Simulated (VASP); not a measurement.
# Si (P6_3/mmc) in VASP: notebook

Si is run at these levels: PBE; tasks: single point.

Program: VASP 6.6.1. These are calculated values, not measurements. Logs are shortened: lines on timing, memory, paths and dates and some standing lists are left out, and cuts for length are marked.

## Step 1: The cell of the first run

Symmetry: P6_3/mmc, No. 194, hexagonal system. The conventional cell has a = 2.360 Å, b = 2.360 Å, c = 4.009 Å, α = 90.00°, β = 90.00°, γ = 120.00°. Si (site symmetry -6m2) has 12 Si at 2.36 to 2.42 Å within 3.1 Å.

## Step 2: Single point, PBE

Contents of INCAR:

```
ALGO     = Normal         # electronic algorithm
EDIFF    = 1E-6           # SCF threshold, eV
ENCUT    = 500            # plane-wave cutoff, eV
GGA      = PE             # functional
GGA_COMPAT= False        
ISIF     = 2              # what is computed and relaxed
ISMEAR   = -1             # smearing method
LASPH    = True           # aspherical terms in the spheres
LCHARG   = True           # write CHGCAR
LELF     = True           # ELF
LREAL    = False          # projectors in reciprocal space
LVHAR    = True         
LWAVE    = False          # write WAVECAR
NBANDS   = 11             # bands
NELM     = 120            # most SCF steps
PREC     = Accurate       # precision mode
SIGMA    = 0.15           # smearing width, eV
```

Contents of KPOINTS:

```
k-points
0
Gamma
  13 13 7
```

Contents of POSCAR:

```
Si
1.0
    2.3596560560      0.0000000000      0.0000000000
   -1.1798280280      2.0435220048      0.0000000000
    0.0000000000      0.0000000000      4.0087119249
Si
2
Direct
    0.3333333333      0.6666666667      0.2500000000
    0.6666666667      0.3333333333      0.7500000000
```

Potentials or basis: VASP PAW PBE potentials, release 64 (Si).

Started as:

```
cat potpaw_PBE.64/Si/POTCAR > POTCAR
mpirun -np 1 vasp_std > vasp.out
```

OUTCAR:

```text
EDIFF = 1E-6
   ENCUT = 500
   GGA = PE
   ISIF = 2
   ISMEAR = -1
   LASPH = True
   LREAL = False
   NELM = 120
   PREC = Accurate

 ion  position               nearest neighbor table
   1  0.333  0.667  0.250-   2 2.42   2 2.42   2 2.42   2 2.42   2 2.42   2 2.42
   2  0.667  0.333  0.750-   1 2.42   1 2.42   1 2.42   1 2.42   1 2.42   1 2.42

  LATTYP: Found a hexagonal cell.
 ALAT       =     2.3596560560
 C/A-ratio  =     1.6988543371

  Lattice vectors:

 A1 = (   2.3596560560,   0.0000000000,   0.0000000000)
 A2 = (  -1.1798280280,   2.0435220048,   0.0000000000)
 A3 = (   0.0000000000,   0.0000000000,   4.0087119249)

Analysis of symmetry for initial positions (statically):
=====================================================================
 Subroutine PRICEL returns:
 Original cell was already a primitive cell.

 Routine SETGRP: Setting up the symmetry group for a
 hexagonal supercell.

 Subroutine GETGRP returns: Found 24 space group operations
 (whereof 12 operations were pure point group operations)
 out of a pool of 24 trial point group operations.

The static configuration has the point symmetry D_3d.
 The point group associated with its full space group is D_6h.

Analysis of symmetry for dynamics (positions and initial velocities):
=====================================================================
 Subroutine PRICEL returns:
 Original cell was already a primitive cell.

 Routine SETGRP: Setting up the symmetry group for a
 hexagonal supercell.

 Subroutine GETGRP returns: Found 24 space group operations
 (whereof 12 operations were pure point group operations)
 out of a pool of 24 trial point group operations.

The dynamic configuration has the point symmetry D_3d.
 The point group associated with its full space group is D_6h.

 Subroutine INISYM returns: Found 24 space group operations
 (whereof 12 operations are pure point group operations),
 and found     1 'primitive' translations

----------------------------------------------------------------------------------------

                                     Primitive cell

  volume of cell :      19.3300

  direct lattice vectors                    reciprocal lattice vectors
     2.359656056  0.000000000  0.000000000     0.423790576  0.244675613  0.000000000
    -1.179828028  2.043522005  0.000000000     0.000000000  0.489351227  0.000000000
     0.000000000  0.000000000  4.008711925     0.000000000  0.000000000  0.249456688

  length of vectors
     2.359656056  2.359655983  4.008711925     0.489351212  0.489351227  0.249456688

  position of ions in fractional coordinates (direct lattice)
     0.333333333  0.666666667  0.250000000
     0.666666667  0.333333333  0.750000000

  ion indices of the primitive-cell ions
   primitive index   ion index
                 1           1
                 2           2

----------------------------------------------------------------------------------------

 KPOINTS: k-points

Automatic generation of k-mesh.
 Grid dimensions read from file:
 generate k-points for:   13   13    7

 Generating k-lattice:

  Cartesian coordinates                     Fractional coordinates (reciprocal lattice)
     0.032599275  0.018821201  0.000000000     0.076923077 -0.000000000  0.000000000
     0.000000000  0.037642402  0.000000000     0.000000000  0.076923077  0.000000000
     0.000000000  0.000000000  0.035636670     0.000000000  0.000000000  0.142857143

  Length of vectors
     0.037642401  0.037642402  0.035636670

  Shift w.r.t. Gamma in fractional coordinates (k-lattice)
     0.000000000  0.000000000  0.000000000

 Subroutine IBZKPT returns following result:
 ===========================================

 Found     84 irreducible k-points:

 Following reciprocal coordinates:
            Coordinates               Weight
  0.000000  0.000000  0.000000      1.000000
  0.076923 -0.000000  0.000000      6.000000
  0.153846 -0.000000  0.000000      6.000000
  0.230769 -0.000000  0.000000      6.000000
  0.307692 -0.000000  0.000000      6.000000
  0.384615 -0.000000  0.000000      6.000000
[... 16 lines left out ...]
  0.076923 -0.000000  0.142857     12.000000
  0.153846 -0.000000  0.142857     12.000000
 [... further k-points ...]
   k-points           NKPTS =     84   k-points in BZ     NKDIM =     84   number of bands    NBANDS=     11
   number of dos      NEDOS =    301   number of ions     NIONS =      2
   total plane-waves  NPLWV =   9720
   dimension x,y,z NGX =    18 NGY =   18 NGZ =   30
   dimension x,y,z NGXF=    36 NGYF=   36 NGZF=   60
   ions per type =               2
   NGX,Y,Z   is equivalent  to a cutoff of  12.68, 12.68, 12.44 a.u.
   NGXF,Y,Z  is equivalent  to a cutoff of  25.36, 25.36, 24.88 a.u.
 SYSTEM =  unknown system
   PREC   = accura    normal or accurate (medium, high low for compatibility)
   ISTART =      0    job   : 0-new  1-cont  2-samecut
   ICHARG =      2    charge: 1-file 2-atom 10-const
   ISPIN  =      1    spin polarized calculation?
   LNONCOLLINEAR =      F non collinear calculations
   LSORBIT =      F    spin-orbit coupling
   LASPH  =      T    aspherical Exc in radial PAW
   ENCUT  =  500.0 eV  36.75 Ry    6.06 a.u.   4.30  4.30  7.31*2*pi/ulx,y,z
   NELM   =    120;   NELMIN=  2; NELMDL= -5     # of ELM steps
   EDIFF  = 0.1E-05   stopping-criterion for ELM
   LREAL  =      F    real-space projection
   EDIFFG = 0.1E-04   stopping-criterion for IOM
   NSW    =      0    number of steps for IOM
   IBRION =     -1    ionic relax: 0-MD 1-quasi-New 2-CG
   NFREE  =      0    steps in history (QN), initial steepest desc. (CG)
   ISIF   =      2    stress and relaxation
   ISYM   =      2    0-nonsym 1-usesym 2-fastsym
   POTIM  = 0.5000    time-step for ionic-motion
   TEBEG  =    0.0;   TEEND  =   0.0 temperature during run
   PSTRESS=    0.0 pullay stress
   NELECT =       8.0000    total number of electrons
   NUPDOWN=      -1.0000    fix difference up-down
   EMIN   =  10.00;   EMAX   =-10.00  energy-range for DOS
   EFERMI =   0.00;   METHOD = LEGACY
   ISMEAR =    -1;   SIGMA  =   0.15  broadening in eV -4-tet -1-fermi 0-gaus
   EFERMI_NEDOS =   21; number of points for ismear=-14 and -15
   IALGO  =     38    algorithm
   IMIX   =      4    mixing-type and parameters
     AMIX     =   0.40;   BMIX     =  1.00
     AMIX_MAG =   1.60;   BMIX_MAG =  1.00
  volume/ion in A,a.u.               =       9.67        65.22
  Fermi-wavevector in a.u.,A,eV,Ry     =   1.220002  2.305469 20.250977  1.488405
  Thomas-Fermi vector in A             =   2.355235
   LORBIT       =      0    0 simple, 1 ext, 2 COOP (PROOUT), +10 PAW based schemes
   GGA     = PE    functional components
   LHFCALC =     F    Hartree Fock is set to
   AEXX    =    0.0000 exact exchange contribution
   IVDW    =     0    specifies the selected vdW correction
   LEPSILON=     F    determine dielectric tensor
   LRPA    =     F    only Hartree local field effects (RPA)
 non-spin polarized calculation
  energy-cutoff  :      500.00
  volume of cell :       19.33
 maximum number of plane-waves:       515
 NGX is ok and might be reduce to    18
   NGX =  9   NGY =  9   NGZ = 15

 number of electron       8.0000000 magnetization

 Free energy of the ion-electron system (eV)
  ---------------------------------------------------
  ext. energy  EPLUGINS =         0.00000000
  ---------------------------------------------------
  free energy    TOTEN  =        -8.11978367 eV

  energy without entropy =       -8.06873670  energy(sigma->0) =       -8.09426018

 E-fermi :  16.2960     XC(G=0): -12.9019

 val. band max:       16.2845758042   @ k =   0.4615  -0.0000   0.0000
 cond. band min:      16.3270710828   @ k =   0.3846   0.1538   0.0000
 fundamental gap:      0.0424952787
 Fermi energy:        16.2959666667

 k-point     1 :       0.0000    0.0000    0.0000
  band No.  band energies     occupation
      1      -2.3039      2.00000
      2       6.2702      2.00000
      3       6.7116      2.00000
      4      28.5770      0.00000
      5      28.7802      0.00000
      6      28.7802      0.00000
      7      28.8436      0.00000
      8      28.8436      0.00000
      9      31.8674      0.00000
     10      33.9277      0.00000
     11      35.0195      0.00000

 k-point     2 :       0.0769   -0.0000    0.0000
  band No.  band energies     occupation
      1      -2.0986      2.00000
      2       6.4605      2.00000
      3       6.9072      2.00000
      4      25.2466      0.00000
      5      26.8182      0.00000
      6      28.0817      0.00000
      7      29.8953      0.00000
      8      31.0266      0.00000
      9      31.9128      0.00000
     10      33.2070      0.00000
     11      33.2731      0.00000

 k-point     3 :       0.1538   -0.0000    0.0000
  band No.  band energies     occupation
      1      -1.4846      2.00000
      2       7.0316      2.00000
      3       7.4871      2.00000
      4      21.2700      0.00000
      5      25.1479      0.00000
      6      26.4374      0.00000
      7      28.9588      0.00000
      8      29.1597      0.00000
      9      31.8565      0.00000
     10      31.9723      0.00000
     11      32.5480      0.00000

 k-point     4 :       0.2308   -0.0000    0.0000
  band No.  band energies     occupation
      1      -0.4670      2.00000
      2       7.9838      2.00000
      3       8.4249      2.00000
      4      17.4707      0.00079
      5      23.8130      0.00000
      6      24.0934      0.00000
      7      25.3550      0.00000
      8      27.2328      0.00000
      9      31.1046      0.00000
     10      31.3953      0.00000
     11      31.6658      0.00000

 k-point     5 :       0.3077   -0.0000    0.0000
  band No.  band energies     occupation
      1       0.9455      2.00000
      2       9.3168      2.00000
      3       9.6107      2.00000
      4      14.0695      2.00000
      5      21.4102      0.00000
      6      21.7928      0.00000
      7      22.8143      0.00000
      8      25.8544      0.00000
      9      30.2469      0.00000
     10      30.3211      0.00000
     11      31.6325      0.00000
[... 211 lines left out ...]
 k-point    21 :       0.3077    0.3077    0.0000
  band No.  band energies     occupation
      1       7.2079      2.00000
      2       9.5795      2.00000
      3       9.6674      2.00000
      4      15.2796      1.99772
      5      15.7983      1.93007
      6      17.3382      0.00192
      7      18.9783      0.00000
      8      19.2360      0.00000
      9      20.2915      0.00000
     10      37.5474      0.00000
     11      38.1667      0.00000

 k-point    22 :       0.0000    0.0000    0.1429
  band No.  band energies     occupation
      1      -2.1198      2.00000
      2       4.1909      2.00000
      3       9.1092      2.00000
      4      26.0781      0.00000
      5      28.9136      0.00000
      6      28.9136      0.00000
      7      28.9579      0.00000
      8      28.9579      0.00000
      9      33.6114      0.00000
     10      34.0927      0.00000
     11      34.1719      0.00000

 k-point    23 :       0.0769   -0.0000    0.1429
  band No.  band energies     occupation
      1      -1.9148      2.00000
      2       4.3870      2.00000
      3       9.2979      2.00000
      4      25.1708      0.00000
      5      26.5576      0.00000
      6      26.9623      0.00000
      7      28.8814      0.00000
      8      30.9220      0.00000
      9      31.5316      0.00000
     10      32.8052      0.00000
     11      33.7911      0.00000

 k-point    24 :       0.1538   -0.0000    0.1429
  band No.  band energies     occupation
      1      -1.3015      2.00000
      2       4.9734      2.00000
      3       9.8587      2.00000
      4      21.4042      0.00000
      5      25.2969      0.00000
      6      26.0421      0.00000
      7      26.6444      0.00000
      8      29.2012      0.00000
      9      30.4827      0.00000
     10      31.5587      0.00000
     11      34.2142      0.00000

 [... further k-points ...]

------------------------ aborting loop because EDIFF is reached ----------------------------------------

  FORCE on cell =-STRESS in cart. coord.  units (eV):
  Direction    XX          YY          ZZ          XY          YZ          ZX
  --------------------------------------------------------------------------------------
  -------------------------------------------------------------------------------------
  Total       10.2897788     10.2897780     10.4253588      0.0000000     -0.0000000      0.0000000
  in kB      852.8717920    852.8717220    864.1093831      0.0000000     -0.0000000      0.0000000
  external PRESSURE =     856.6176323 kB  Pullay stress =       0.0000000 kB

 VOLUME and BASIS-vectors are now :
 -----------------------------------------------------------------------------
  energy-cutoff  :      500.00
  volume of cell :       19.33
      direct lattice vectors                 reciprocal lattice vectors
     2.359656056  0.000000000  0.000000000     0.423790576  0.244675613  0.000000000
    -1.179828028  2.043522005  0.000000000     0.000000000  0.489351227  0.000000000
     0.000000000  0.000000000  4.008711925     0.000000000  0.000000000  0.249456688

 POSITION                                       TOTAL-FORCE (eV/Angst)
 -----------------------------------------------------------------------------------
     -0.00000      1.36235      1.00218        -0.000000     -0.000000      0.000000
      1.17983      0.68117      3.00653         0.000000      0.000000      0.000000
 -----------------------------------------------------------------------------------
    total drift:                                0.000000     -0.000000     -0.000000

  FREE ENERGIE OF THE ION-ELECTRON SYSTEM (eV)
  ---------------------------------------------------
  free  energy   TOTEN  =        -8.1197836689 eV

  energy  without entropy=       -8.0687366980  energy(sigma->0) =       -8.09426018
```

It took 20 s on 1 thread of Intel Xeon 8259CL, shared host; peak memory 0.13 GiB.

What came out:

```
Free energy            : -8.1198 eV
Pressure               : 85.7 GPa
Band gap on the k mesh : zero (band 4 reaches 28.58 eV, above the bottom of band 5 at 13.17 eV)
```

Levels at points of the mesh, in eV from the Fermi level:
| k point | band 2 | band 3 | band 4 | band 5 | band 6 | band 7 |
| --- | --- | --- | --- | --- | --- | --- |
| (0.00, 0.00, 0.00) | -10.03 | -9.58 | 12.28 | 12.48 | 12.48 | 12.55 |

## Step 3: Single point, PBE

This run uses another cell than the first one, of 9.93 Å³/atom, 1.028 times its volume.

Contents of INCAR:

```
PREC     = Accurate       # precision mode
ENCUT    = 500            # plane-wave cutoff, eV
EDIFF    = 1E-6           # SCF threshold, eV
ISMEAR   = -1             # smearing method
SIGMA    = 0.15           # smearing width, eV
LREAL    = F              # projectors in reciprocal space
LASPH    = T              # aspherical terms in the spheres
NELM     = 120            # most SCF steps
ALGO     = Normal         # electronic algorithm
ISIF     = 2              # what is computed and relaxed
LWAVE    = F              # write WAVECAR
LCHARG   = F              # write CHGCAR
GGA      = PE             # functional
NBANDS   = 11             # bands
GGA_COMPAT= F
```

Contents of KPOINTS:

```
Automatic mesh
0
Gamma
  13 13 7
```

Contents of POSCAR:

```
Si
1.0
    2.3813054860      0.0000000000      0.0000000000
   -1.1906527430      2.0622709604      0.0000000000
    0.0000000000      0.0000000000      4.0454911529
Si
2
Direct
    0.3333333333      0.6666666667      0.2500000000
    0.6666666667      0.3333333333      0.7500000000
```

Potentials or basis: VASP PAW PBE potentials, release 64 (Si).

Started as:

```
cat potpaw_PBE.64/Si/POTCAR > POTCAR
mpirun -np 1 vasp_std > vasp.out
```

Wall time 22 s (1 thread of Intel Xeon 8259CL, shared host); peak memory 0.13 GiB.

Results (log left out):

```
Free energy            : -8.3885 eV
Pressure               : 74.9 GPa
Band gap on the k mesh : zero (band 4 reaches 28.00 eV, above the bottom of band 5 at 12.69 eV)
```

Stress tensor (GPa, compression positive):
```
74.49  0.00  0.00
 0.00 74.49  0.00
 0.00  0.00 75.68
```

Levels at points of the mesh, in eV from the Fermi level:
| k point | band 1 | band 2 | band 3 | band 4 | band 5 | band 6 | band 7 | band 8 | band 9 |
| --- | --- | --- | --- | --- | --- | --- | --- | --- | --- |
| (0.00, 0.00, 0.00) | -18.30 | -9.82 | -9.49 | 12.16 | 12.27 | 12.27 | 12.32 | 12.32 | 15.15 |

[end of part 1 of 2]
